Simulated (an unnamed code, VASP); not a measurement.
**GeCN2 in VASP and in the unnamed code**

```xyz
4
Lattice="1.7938 1.0356 4.9220 -1.7938 1.0356 4.9220 0.0000 -2.0713 4.9220" Properties=species:S:1:pos:R:3 pbc="T T T"
Ge    0.0000    0.0000    0.0000
C     0.0000    0.0000    7.3829
N     0.0000    0.0000    6.1440
N     0.3453   -0.1349    8.5654
```

Change from the starting cell: one atom moved.

Alike in both runs: task single point; functional PBEsol; k mesh 9 × 9 × 9; occupations gaussian, width 0.02 eV; no spin polarisation.

|  | VASP | unnamed code |
| --- | --- | --- |
| version | VASP 6.6.1 | unnamed code |
| potentials or method | VASP PAW PBE potentials, release 64 (Ge_d, C, N) | scalar-relativistic, plane waves, PAW |
| plane-wave cutoff (eV) | 520 | 420 |
| valence electrons in the cell | 28 | 28 |

The unnamed code gave:

```
gap on the k mesh at the Fermi level (eV)       : 0.75
least direct gap on the mesh (eV)               : 1.58
pressure (GPa)                                  : -2.3
largest component of the traceless stress (GPa) : 2.74
rms of the force components (eV/Å)              : 0.811
```

Problem. Estimate VASP's values.

Solution. gap on the k mesh at the Fermi level (eV): 0.74; least direct gap on the mesh (eV): 1.57; pressure (GPa): -2.1; largest component of the traceless stress (GPa): 2.86; rms of the force components (eV/Å): 0.809.

Atom by atom the forces differ by 0.054 eV/Å (rms over components).

Caveats: the standard files for N, O and F lose accuracy on very short bonds; the PAW data sets were made with another functional, which shifts forces and pressure a little (VASP); an odd mesh through Γ misses points on the zone boundary, where band edges often lie.

Run times:

- unnamed code: 79 s of wall time on 1 thread (processor not recorded), started by `dft run input.yaml --threads 1 --pin off --max-ram 1331MiB --backend cpu --events-out ev --progress --plain --runs-dir out`.

Each run was timed once on a host shared with other jobs, which can slow it. A time includes anything else that the run computed. The unnamed code was a development build.
